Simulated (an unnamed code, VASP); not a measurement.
## ZrO2 in two plane-wave programs

Wanted: the spread between two codes on one cell, functional and k mesh. The cell comes out of the VASP series on this material, whose earlier steps may have relaxed, scaled or displaced it; both programs get it as it stands.

Program: the unnamed code. Level of theory: plane waves, with VASP 6.6.1 beside it; relaxation of cell and atoms at LDA. Results are calculated unless marked as measured.

## (1) The starting structure

It takes space group Fm-3m (No. 225, cubic). Conventional cell: a = 5.030 Å, b = 5.030 Å, c = 5.030 Å, α = 90.00°, β = 90.00°, γ = 90.00°. Nearest to Zr lie 8 O at 2.18 Å. O has 4 Zr at 2.18 Å nearest. Farther neighbours and most contacts between anions are not listed.

As a file:

```
Zr O
1.0
     0.00000    2.51507    2.51507
     2.51507    0.00000    2.51507
     2.51507    2.51507    0.00000
Zr O
1 2
Direct
  0.00000 0.00000 0.00000
  0.25000 0.25000 0.25000
  0.75000 0.75000 0.75000
```

## (2) VASP: relaxation of cell and atoms, LDA

The relaxed volume is the usual yardstick between codes: its relative difference is about their pressure difference at one cell divided by the bulk modulus.

Lines of VASP's logs that name or quote its potential files are left out.

Input file INCAR:

```
SYSTEM = ZrO2
PREC = Accurate
ENCUT = 560
EDIFF = 1E-07
NELM = 100
ISMEAR = 0
SIGMA = 0.03
LREAL = .FALSE.
ALGO = Normal
GGA = CA
NBANDS = 18
LASPH = .TRUE.
LORBIT = 11
LWAVE = .FALSE.
LCHARG = .FALSE.
KPAR = 4
IBRION = 2
NSW = 50
ISIF = 3
EDIFFG = -0.003
```

Input file POSCAR:

```
ZrO2
1.0
    0.0000000000      2.5150690518      2.5150690518
    2.5150690518      0.0000000000      2.5150690518
    2.5150690518      2.5150690518      0.0000000000
Zr O
1 2
Direct
    0.0000000000      0.0000000000      0.0000000000
    0.2500000000      0.2500000000      0.2500000000
    0.7500000000      0.7500000000      0.7500000000
```

Input file KPOINTS:

```
Automatic mesh
0
Gamma
8 8 8
0 0 0
```

Potentials, in the order of the species: Zr_sv and O (LDA family, release 64).

Started as:

```
mpirun -np 4 vasp_std
```

Numbers of over 12 decimals in the logs are rounded to 6 here.

Log:

```text
[banner, memory and clock lines left out]
running    4 mpi-ranks, on    1 nodes
 distrk:  each k-point on    1 cores,    4 groups
 distr:  one band on    1 cores,    1 groups

 POSCAR found type information on POSCAR ZrO
 POSCAR found :  2 types and       3 ions
 LDA part: xc-table for (Slater(with rela. corr.)+CA(PZ))
 , standard interpolation
 POSCAR, INCAR and KPOINTS ok, starting setup
 FFT: planning ... GRIDC
 FFT: planning ... GRID_SOFT
 FFT: planning ... GRID
 WAVECAR not read
 entering main loop
       N       E                     dE             d eps       ncg     rms          rms(c)
DAV:   1     0.191418902059E+03    0.19142E+03   -0.15203E+04  1044   0.145E+03
DAV:   2    -0.280821932955E+02   -0.21950E+03   -0.21380E+03  1258   0.370E+02
DAV:   3    -0.371901911901E+02   -0.91080E+01   -0.90717E+01  1394   0.735E+01
DAV:   4    -0.374903700459E+02   -0.30018E+00   -0.29995E+00  1430   0.105E+01
DAV:   5    -0.374973634675E+02   -0.69934E-02   -0.69933E-02  1308   0.137E+00    0.264E+01
DAV:   6    -0.315278868506E+02    0.59695E+01   -0.24662E+01  1090   0.412E+01    0.971E+00
DAV:   7    -0.314339453404E+02    0.93942E-01   -0.13228E+00  1404   0.841E+00    0.758E+00
DAV:   8    -0.313731754197E+02    0.60770E-01   -0.23514E-01  1084   0.452E+00    0.109E+00
DAV:   9    -0.313687913313E+02    0.43841E-02   -0.29256E-02  1224   0.129E+00    0.479E-01
DAV:  10    -0.313688061298E+02   -0.14798E-04   -0.40436E-03  1108   0.647E-01    0.234E-01
DAV:  11    -0.313687461734E+02    0.59956E-04   -0.93244E-04  1064   0.300E-01    0.941E-02
DAV:  12    -0.313687106181E+02    0.35555E-04   -0.13163E-04  1120   0.102E-01    0.626E-03
DAV:  13    -0.313687106905E+02   -0.72396E-07   -0.29762E-06  1238   0.163E-02    0.457E-03
DAV:  14    -0.313687105951E+02    0.95433E-07   -0.37283E-07  1160   0.464E-03
   1 F= -.31368711E+02 E0= -.31368711E+02  d E =-.313687E+02
 curvature:   0.00 expect dE= 0.000E+00 dE for cont linesearch  0.000E+00
 trial: gam= 0.00000 g(F)=  0.334E-47 g(S)=  0.228E-04 ort = 0.000E+00 (trialstep = 0.100E+01)
 search vector abs. value=  0.228E-04
 bond charge predicted
       N       E                     dE             d eps       ncg     rms          rms(c)
DAV:   1    -0.313688670986E+02   -0.15641E-03   -0.51440E-03  1120   0.695E-01    0.151E-01
DAV:   2    -0.313687332872E+02    0.13381E-03   -0.47271E-04  1198   0.178E-01    0.576E-02
DAV:   3    -0.313687049938E+02    0.28293E-04   -0.95639E-05  1368   0.836E-02    0.114E-02
DAV:   4    -0.313687050288E+02   -0.34982E-07   -0.14342E-05  1594   0.246E-02    0.116E-02
DAV:   5    -0.313687061821E+02   -0.11533E-05   -0.80722E-07  1524   0.582E-03    0.618E-03
DAV:   6    -0.313687070389E+02   -0.85685E-06   -0.15725E-06  1620   0.661E-03    0.657E-04
DAV:   7    -0.313687070364E+02    0.25479E-08   -0.13317E-08   546   0.919E-04
   2 F= -.31368707E+02 E0= -.31368707E+02  d E =0.355868E-05
 trial-energy change:    0.000004  1 .order    0.000005   -0.000023    0.000033
 step:   0.4495(harm=  0.4089)  dis= 0.00000  next Energy=   -31.368716 (dE=-0.527E-05)
 bond charge predicted
       N       E                     dE             d eps       ncg     rms          rms(c)
DAV:   1    -0.313687648697E+02   -0.57831E-04   -0.15503E-03  1116   0.381E-01    0.835E-02
DAV:   2    -0.313687241712E+02    0.40699E-04   -0.14320E-04  1198   0.981E-02    0.318E-02
DAV:   3    -0.313687156261E+02    0.85451E-05   -0.29014E-05  1368   0.460E-02    0.625E-03
DAV:   4    -0.313687156393E+02   -0.13274E-07   -0.43424E-06  1602   0.135E-02    0.635E-03
DAV:   5    -0.313687159868E+02   -0.34741E-06   -0.21960E-07  1038   0.319E-03    0.335E-03
DAV:   6    -0.313687162513E+02   -0.26455E-06   -0.63780E-07  1476   0.404E-03    0.521E-04
DAV:   7    -0.313687162488E+02    0.25334E-08   -0.64196E-09   532   0.598E-04
   3 F= -.31368716E+02 E0= -.31368716E+02  d E =-.565371E-05
 curvature:  -0.20 expect dE=-0.115E-07 dE for cont linesearch -0.115E-07
 trial: gam= 0.00000 g(F)=  0.397E-49 g(S)=  0.566E-07 ort =-0.114E-05 (trialstep = 0.890E+00)
 search vector abs. value=  0.567E-07
 reached required accuracy - stopping structural energy minimisation
```

From OUTCAR (step 2):

```text
ion  position               nearest neighbor table
   1  0.000  0.000  0.000-   3 2.18   3 2.18   3 2.18   2 2.18   3 2.18   2 2.18   2 2.18   2 2.18

  LATTYP: Found a face centered cubic cell.
 ALAT       =     5.0301381036

 Subroutine GETGRP returns: Found 48 space group operations
 (whereof 48 operations were pure point group operations)

The static configuration has the point symmetry O_h .

 Found     29 irreducible k-points:

   k-points           NKPTS =     29   k-points in BZ     NKDIM =     29   number of bands    NBANDS=     18

   dimension x,y,z NGX =    28 NGY =   28 NGZ =   28
   dimension x,y,z NGXF=    56 NGYF=   56 NGZF=   56

   ENCUT  =  560.0 eV  41.16 Ry    6.42 a.u.   6.86  6.86  6.86*2*pi/ulx,y,z

   NELECT =      24.0000    total number of electrons

 k-points in reciprocal lattice and weights: Automatic mesh
   0.00000000  0.00000000  0.00000000       0.002
   0.12500000  0.00000000  0.00000000       0.016
   0.25000000  0.00000000  0.00000000       0.016
   0.37500000  0.00000000  0.00000000       0.016
   0.50000000  0.00000000  0.00000000       0.008
   0.12500000  0.12500000  0.00000000       0.012
   0.25000000  0.12500000  0.00000000       0.047
   0.37500000  0.12500000  0.00000000       0.047
   0.50000000  0.12500000  0.00000000       0.047
[...]
-0.37500000  0.50000000  0.12500000       0.023
  -0.25000000  0.50000000  0.25000000       0.012

 average (electrostatic) potential at core
       1 -75.0881       2 -67.2946       3 -67.2946

 E-fermi :   7.5372

 k-point     1 :       0.0000    0.0000    0.0000
  band No.  band energies     occupation
    ...
      8       1.8539      2.00000
      9       1.8539      2.00000
     10       6.7934      2.00000
     11       6.7934      2.00000
     12       6.7934      2.00000
     13      10.6694      0.00000
     14      10.6694      0.00000
     15      13.9959      0.00000
     16      17.1684      0.00000
     17      17.1684      0.00000
    ...

 k-point     2 :       0.1250    0.0000    0.0000
  band No.  band energies     occupation
    ...
      8       2.0124      2.00000
      9       2.3116      2.00000
     10       6.4198      2.00000
     11       6.4900      2.00000
     12       6.4900      2.00000
     13      10.9901      0.00000
     14      10.9901      0.00000
     15      14.4589      0.00000
     16      16.5949      0.00000
     17      16.9169      0.00000
    ...

 k-point     3 :       0.2500    0.0000    0.0000
  band No.  band energies     occupation
    ...
      8       2.3980      2.00000
      9       3.3712      2.00000
     10       5.6764      2.00000
     11       5.9762      2.00000
     12       5.9762      2.00000
     13      11.4453      0.00000
     14      11.4453      0.00000
     15      14.3123      0.00000
     16      16.4527      0.00000
     17      16.4527      0.00000
    ...

  Total       -0.0010832     -0.0010832     -0.0010832      0.0000000      0.0000000      0.0000000
  in kB       -0.0545175     -0.0545175     -0.0545175      0.0000000      0.0000000      0.0000000
  external PRESSURE =      -0.0545175 kB  Pullay stress =       0.0000000 kB

  energy-cutoff  :      560.00
  volume of cell :       31.83
      direct lattice vectors                 reciprocal lattice vectors
     0.000000000  2.515464380  2.515464380    -0.198770455  0.198770455  0.198770455
     2.515464380  0.000000000  2.515464380     0.198770455 -0.198770455  0.198770455
     2.515464380  2.515464380 -0.000000000     0.198770455  0.198770455 -0.198770455

 POSITION                                       TOTAL-FORCE (eV/Angst)
 -----------------------------------------------------------------------------------
      0.00000      0.00000      0.00000         0.000000      0.000000      0.000000
      1.25773      1.25773      1.25773         0.000000     -0.000000     -0.000000
      3.77320      3.77320      3.77320        -0.000000      0.000000      0.000000
 -----------------------------------------------------------------------------------
    total drift:                                0.000000      0.000000      0.000000

  FREE ENERGIE OF THE ION-ELECTRON SYSTEM (eV)
  ---------------------------------------------------
  free  energy   TOTEN  =       -31.3687162488 eV

  energy  without entropy=      -31.3687162488  energy(sigma->0) =      -31.36871625

 reached required accuracy - stopping structural energy minimisation

 total charge
# of ion       s       p       d       tot
------------------------------------------
    1        2.179   6.063   1.373   9.615
    2        1.552   3.538   0.000   5.090
    3        1.552   3.538   0.000   5.090
--------------------------------------------------
tot          5.283  13.140   1.373  19.796

[... 3 further parts left out ...]
```

CONTCAR:

```
ZrO2
   1.00000000000000
     0.0000000000000000    2.5154643801472574    2.5154643801472574
     2.5154643801472574    0.0000000000000000    2.5154643801472574
     2.5154643801472574    2.5154643801472574   -0.0000000000000000
  Zr              O
     1     2
Direct
     0.0000000000000000    0.0000000000000000    0.0000000000000000
     0.2500000000000000    0.2500000000000000    0.2500000000000000
     0.7500000000000000    0.7500000000000000    0.7500000000000000
```

## (3) the unnamed code: relaxation of cell and atoms, LDA

The unnamed code runs on its default PAW (the set named soft_2) files.

The same cell, functional (in two slightly different forms), mesh and smearing now go to the unnamed code, which takes its cutoff from its data sets.

Input file input.yaml:

```yaml
crystal:
  lattice:
    - [0.0, 2.5150690518, 2.5150690518]
    - [2.5150690518, 0.0, 2.5150690518]
    - [2.5150690518, 2.5150690518, 0.0]
  atoms:
    - { symbol: Zr, position: [0.0, 0.0, 0.0] }
    - { symbol: O, position: [0.25, 0.25, 0.25] }
    - { symbol: O, position: [0.75, 0.75, 0.75] }
hamiltonian:
  xc: lda
  pseudopotentials: { kind: paw }
kpoints:
  mp_grid: { grid: [8, 8, 8] }
scf:
  occupations: { method: gaussian, width: 0.03 }
relax:
  f_tol: 0.01
  max_steps: 60
  cell: { stress_tol: 0.05 }
output:
  forces: true
  stress: true
  write_density: true
  write_potential: true
  elf: true
  volumetric_format: npy
```

Started as:

```
dft run input.yaml --threads 4 --pin off --max-ram 9216MiB --backend cpu --events-out ev --progress --plain --runs-dir out
```

Log:

```text
Engine: dft, aarch64-unknown-linux-gnu
Pseudopotentials: kind: paw
Pseudopotential: Zr, paw, valence charge 12, recommended cutoff 420 eV (normal), Zr.paw
Pseudopotential: O, paw, valence charge 6, recommended cutoff 420 eV (normal), O.paw
Functional definition: SPW92
  exchange = slater_x
  correlation = pw_c
Crystal: 3 atoms, lattice volume = 31.819 Å³
Basis set: ecut = 420 eV, 609 PW (Γ)
Bands: 16, of which v1, the nominal top of the filled ones, is band 12 counted from 1 (11 counted from 0)
Symmetry: 48 space group operations
Space group: Fm-3m (ITA 225), of the structure as read, at distance tolerance 3.2e-5 Å
k-points: 29 of 512
Non-local potential: Zr, projectors of the file, l = 0: 3, l = 1: 2, l = 2: 2, l = 3: 2
Non-local potential: O, projectors of the file, l = 0: 2, l = 1: 2, l = 2: 1
PAW form: soft (Blöchl's): semilocal exchange-correlation on the pseudo side does not see the compensation charge
PAW frozen core: Zr, regenerated for the run's functional, and the local potential with it (the file was generated under x = pbe(κ = 0.804, μ = 0.219515), c = pbe(β = 0.066725))
PAW frozen core: O, regenerated for the run's functional, and the local potential with it (the file was generated under x = pbe(κ = 0.804, μ = 0.219515), c = pbe(β = 0.066725))
PAW one-centre angular grid: Zr, 590 points (default); XC on 64 Gauss nodes
PAW one-centre angular grid: O, 110 points (default); XC on 64 Gauss nodes
Initial density: superposition of atomic densities (neutral atoms: chi_scale 0, normalization atom), corrected by the library's trained network
Initial wavefunctions: pseudopotential atomic-orbital guess
Functional: x = slater, c = lda
SCF iter   1: F=—  HF=-5193.570164 eV  |F-HF|=—  |Δ(HF+E_count)|=         —  Δρ=1.68e-2  dr2=7.80e-2  ethr=1.77e-3  ⟨swp⟩=5.9  Hψ=2230  notcnv=0
preconditioner: auto → none  [insulator: Δε(μ)=3.118 eV  Ē_g=17.300 eV  σ=0.030 eV  W_gap=1.00  n_scr=14 (ndim 8)  ℏωp=30.9 eV  f_vac=0.020  D(μ)=0.00/eV (n_scr^D=0)  ε∞_Penn≈4.2]
SCF iter   2: F=—  HF=-5193.560954 eV  |F-HF|=—  |Δ(HF+E_count)|=   9.21e-3  Δρ=1.25e-2  dr2=3.81e-2  ethr=3.25e-4  ⟨swp⟩=2.0  Hψ=1026  notcnv=0
SCF iter   3: F=—  HF=-5193.550663 eV  |F-HF|=—  |Δ(HF+E_count)|=   1.03e-2  Δρ=2.42e-3  dr2=7.73e-4  ethr=1.59e-4  ⟨swp⟩=2.0  Hψ=759  notcnv=0
SCF iter   4: F=—  HF=-5193.550448 eV  |F-HF|=—  |Δ(HF+E_count)|=   2.15e-4  Δρ=3.46e-4  dr2=1.38e-5  ethr=3.22e-6  ⟨swp⟩=2.8  Hψ=819  notcnv=0
SCF iter   5: F=—  HF=-5193.550445 eV  |F-HF|=—  |Δ(HF+E_count)|=   3.60e-6  Δρ=2.47e-5  dr2=1.30e-7  ethr=5.73e-8  ⟨swp⟩=2.7  Hψ=746  notcnv=0
SCF iter   6: F=-5193.550444 eV  HF=-5193.550444 eV  |F-HF|=6.12e-9  |Δ(HF+E_count)|=   2.50e-8  Δρ=5.87e-6  dr2=8.44e-9  ethr=4.17e-10  ⟨swp⟩=7.9  Hψ=2628  notcnv=0
SCF 1 converged in 6 iterations: F = -5193.550444 eV  dr2 = 8.44e-9
  greatest PAW one-centre occupation: 0.997 electrons in one spin orbital (limit 2), on the Zr atom at site 0 (counted from 0), in its partial waves of l = 0
relax step   1: F+E_penalty+E_count = -5193.55044448 eV  Δ(F+E_penalty+E_count) = +0.000e0 eV  max|allowed force component| = 5.782e-18 eV/Å  Δτ_max = 0.0000 Å  P = -0.637 GPa  Ω = 31.819 Å³  (6 SCF iters, dr2 threshold 1.00e-7 eV, accepted)
[...]
relax step   2: F+E_penalty+E_count = -5193.55110502 eV  Δ(F+E_penalty+E_count) = -6.605e-4 eV  max|allowed force component| = 6.312e-18 eV/Å  Δτ_max = 0.0000 Å  P = +0.108 GPa  Ω = 31.734 Å³  energy of the carried Pulay correction = +5.203e-4 eV  (4 SCF iters, dr2 threshold 3.00e-7 eV, accepted)
[...]
relax step   3: F+E_penalty+E_count = -5193.55103391 eV  Δ(F+E_penalty+E_count) = +7.111e-5 eV  max|allowed force component| = 5.397e-18 eV/Å  Δτ_max = 0.0000 Å  P = +0.001 GPa  Ω = 31.746 Å³  energy of the carried Pulay correction = +4.450e-4 eV  (3 SCF iters, dr2 threshold 2.91e-8 eV, accepted)
[...]
relax step   4: F+E_penalty+E_count = -5193.55035477 eV  Δ(F+E_penalty+E_count) = +6.791e-4 eV  max|allowed force component| = 6.698e-18 eV/Å  Δτ_max = 0.0000 Å  P = -0.022 GPa  Ω = 31.746 Å³  stress off target by 2.24e-2 GPa  SCF on the basis re-selected at this cell (its energy is not comparable with the rows above)  (6 SCF iters)
basis re-selected at this cell: Δ(F+E_penalty+E_count) = +6.791e-4 eV, ΔP = -0.023 GPa vs the last step (what re-selecting the basis moved, of the pressure what is left beyond the Pulay correction that the steps carried, after the strain that the cell walked since its last selection, with what the two solves' SCF thresholds leave and, on support functions, any second-order correction that the steps lacked; it is no m [...]
SCF converged after 6 iterations
Free energy (F): -5193.550355 eV
Harris-Foulkes:  -5193.550355 eV  (|F-HF|=9.09e-13)
Internal energy: -5193.550355 eV  (E = F + TS)
E sigma→0 (E₀):  -5193.550355 eV
Fermi energy:    14.085391 eV
--- Per-component energies (eV) ---
  E_band       = -52.808232
  E_kinetic    = 688.456711
  E_local      = -1114.175259  (includes V_loc(G=0)·N_el)
  E_nonlocal   = 179.283949
  E_hartree    = 365.342728
  E_xc         = -308.818515
  E_vxc        = -381.420529  (∫ρ·V_xc dr)
  E_paw        = -3142.415840  (= ΣΔE_a)
  E_vpaw       = -155.643659  (= ΣTr[D̂ρ^β])
  E_aug_tail   = 0.005093  (compensation charges beyond the density's cutoff)
  E_ewald      = -1861.793464
  E_core_change = 0.564244  (= ΣΔE_core)
  E_smearing   = -0.000000  (= −TS)
  E_closure    = -0.000000  (closes the sum)
  Σ components = -5193.550355   (vs F -5193.550355, Δ=0.00e0)
--- Forces (eV/Å), atoms counted from 1 ---
  atom   1  Zr    -0.00000000     0.00000000     0.00000000
  atom   2  O      0.00000000     0.00000000    -0.00000000
  atom   3  O      0.00000000    -0.00000000     0.00000000
  max |Σ_I F_I| component: 9.25e-18 eV/Å
--- Stress (GPa, compression-positive) ---
       -0.022407       0.000000      -0.000000
       -0.000000      -0.022407      -0.000000
       -0.000000       0.000000      -0.022407
  P = ⅓ Tr σ = -0.0224 GPa (-0.224 kbar)
--- Band table (eV; the first three rows and the last of 29) ---
  k-point 0: bands = [... 8 lower, 6.9087, 11.8563, 11.8563, 11.8563, 15.7593, 15.7593, 19.0691, 22.2670]
  k-point 1: bands = [... 8 lower, 7.3677, 11.4815, 11.5537, 11.5537, 16.0790, 16.0790, 19.5354, 21.6915]
  k-point 2: bands = [... 8 lower, 8.4294, 10.7354, 11.0402, 11.0402, 16.5329, 16.5329, 19.4018, 21.5506]
  k-point 28: bands = [... 8 lower, 9.9501, 9.9501, 10.9783, 12.1976, 16.9189, 17.0945, 19.0521, 19.0521]
--- Relaxed structure (3 steps of the walk, 3 accepted, 1 SCFs on fresh bases) ---
  F+E_penalty+E_count = -5193.55035477 eV   max|allowed force component| = 6.698e-18 eV/Å   (the final SCF, on the basis selected at the relaxed cell)
  cell:  # Å, volume = 31.7460 Å³
    - [0, 2.513157, 2.513157]
    - [2.513157, 0, 2.513157]
    - [2.513157, 2.513157, 0]
  atoms:
    - { symbol: Zr, position: [0, 0, 0] }
    - { symbol: O, position: [0.25, 0.25, 0.25] }
    - { symbol: O, position: [0.75, 0.75, 0.75] }
```

The job ended after 1.3 s (4 threads of Arm Neoverse V2, shared host; peak memory 0.3 GiB).

## (4) Comparison

Known differences besides the PAW data sets themselves: the two LDA forms differ slightly; both relaxations stop at a tolerance, which leaves soft axes loose, and VASP keeps its plane-wave basis; the cutoff is 420 eV in the unnamed code and 560 eV in VASP; the unnamed code makes its cores anew for this functional, VASP keeps those of its LDA data sets; the unnamed code adds a Pulay correction to the stress that steers its cell, VASP none. Total energies have different zeros and are not compared.

Compared:

```tsv
quantity	unnamed code	VASP	difference
volume (Å³)	31.75	31.83	-0.27 %
edge a after relaxation, in the typed setting (Å)	3.554	3.557	-0.09 %
```

The walks stopped with -0.02 GPa left in the unnamed code and -0.01 GPa in VASP; each walk ends within a tolerance, so the volume difference is uncertain by about these residues over the bulk modulus, most in soft cells.

## (5) What came out

| Quantity | Value |
| --- | --- |
| difference in volume (relaxation of cell and atoms, LDA) | -0.27 % |

**Reading.** The difference in volume is -0.27 % (relaxation of cell and atoms, LDA), within the 1.2 % picked in this series as the mark of a large difference, as far as the stopping tolerances let one tell. How closely two codes agree says nothing of how well the functional describes the real material.

[Lines on the potential files, build, host, timing and source positions are cut from VASP's logs without a mark.]

[Logs are printed without paths, hosts, clocks, repeated set-up lines and the standing remarks that a program may print on its own settings, such as how far it seeks lower states.]

[Hosts, paths, dates, database ids (printed as entryN), source tags and the programs' standing remarks are cut or masked in the printed files.]
